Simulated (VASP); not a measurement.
Set up this calculation in VASP 6.6.1, as the native input.

| Property | Result |
| --- | --- |
| Task | relaxation of cell and atoms |
| Functional | r2SCAN |
| Potentials or basis | VASP PAW PBE potentials, release 64 (Sb, Y_sv) |
| Cutoff | 600 eV |
| k mesh | 9 × 9 × 9 |
| Occupations | fermi-dirac, width 0.1 eV |
| Spin | non-collinear spin, zero start, spin-orbit coupling |
| Starting moments | [[0.0, 0.0, 0.0], [0.0, 0.0, 0.0]] μB |
| Dipole correction | no |
| Further INCAR settings | ALGO = Normal; EDIFF = 1e-07; IBRION = 2; EDIFFG = -0.01; NSW = 80; ISIF = 3 |

Crystal: YSb.

```
Sb Y
1.0
     0.00000    3.10732    3.10732
     3.10732    0.00000    3.10732
     3.10732    3.10732    0.00000
Sb Y
1 1
Direct
  0.00000 0.00000 0.00000
  0.50000 0.50000 0.50000
```

One way to write it, as run:

POSCAR

```
YSb
1.0
    0.0000000000      3.1073230000      3.1073230000
    3.1073230000      0.0000000000      3.1073230000
    3.1073230000      3.1073230000      0.0000000000
Sb Y
1 1
Direct
    0.0000000000      0.0000000000      0.0000000000
    0.5000000000      0.5000000000      0.5000000000
```

INCAR.step1

```
ALGO = Normal ; EDIFF = 1E-4
ENCUT = 600 ; GGA = PE
GGA_COMPAT = F ; ISMEAR = -1
KPAR = 4 ; LASPH = T
LCHARG = F ; LMAXMIX = 4
LNONCOLLINEAR = T ; LREAL = F
LSORBIT = T ; LWAVE = T
MAGMOM = 0 0 0 0 0 0 ; NELM = 150
PREC = Accurate ; SIGMA = 0.1
```

INCAR.step2

```
ALGO = Normal ; EDIFF = 1E-7
EDIFFG = -0.01 ; ENCUT = 600
GGA_COMPAT = F ; IBRION = 2
ISIF = 3 ; ISMEAR = -1
ISTART = 1 ; KPAR = 4
LASPH = T ; LCHARG = F
LMAXMIX = 4 ; LMIXTAU = T
LNONCOLLINEAR = T ; LORBIT = 11
LORBMOM = T ; LREAL = F
LSORBIT = T ; LWAVE = F
MAGMOM = 0 0 0 0 0 0 ; METAGGA = R2SCAN
NELM = 150 ; NSW = 80
PREC = Accurate ; SIGMA = 0.1
```

KPOINTS

```
k-points
0
Gamma
  9 9 9
```

Potentials or basis: VASP PAW PBE potentials, release 64 (Sb, Y_sv).

Launch:

```sh
$ cat potpaw_PBE.64/Sb/POTCAR potpaw_PBE.64/Y_sv/POTCAR > POTCAR
$ cp INCAR.step1 INCAR
$ mpirun -np 4 vasp_ncl > vasp.out
$ cp INCAR.step2 INCAR
$ mpirun -np 4 vasp_ncl > vasp.out
```

Results of the run:

```
Relaxed volume                                        : 29.94 Å³/atom
Relaxed cell                                          : a = 4.391 Å, b = 4.391 Å, c = 4.391 Å, α = 60.00°, β = 60.00°, γ = 60.00°
Space group after relaxing (to 0.1 Å)                 : Fm-3m (No. 225)
Energy gained by relaxing                             : 0.0 meV/atom
Ionic steps                                           : 3
Pressure after relaxing                               : 0.0 GPa
Net moment                                            : 0.00 μB per cell
Valence electrons inside the program's atomic spheres : Sb 2.60; Y 9.37
```

Caveat: the PAW data sets were made with another functional, which shifts forces and pressure a little.

Wall time 5.6 min on 4 MPI ranks on Intel(R) Xeon(R) 6975P-C (Granite Rapids), with other jobs on the host, peak memory 0.59 GiB a rank.
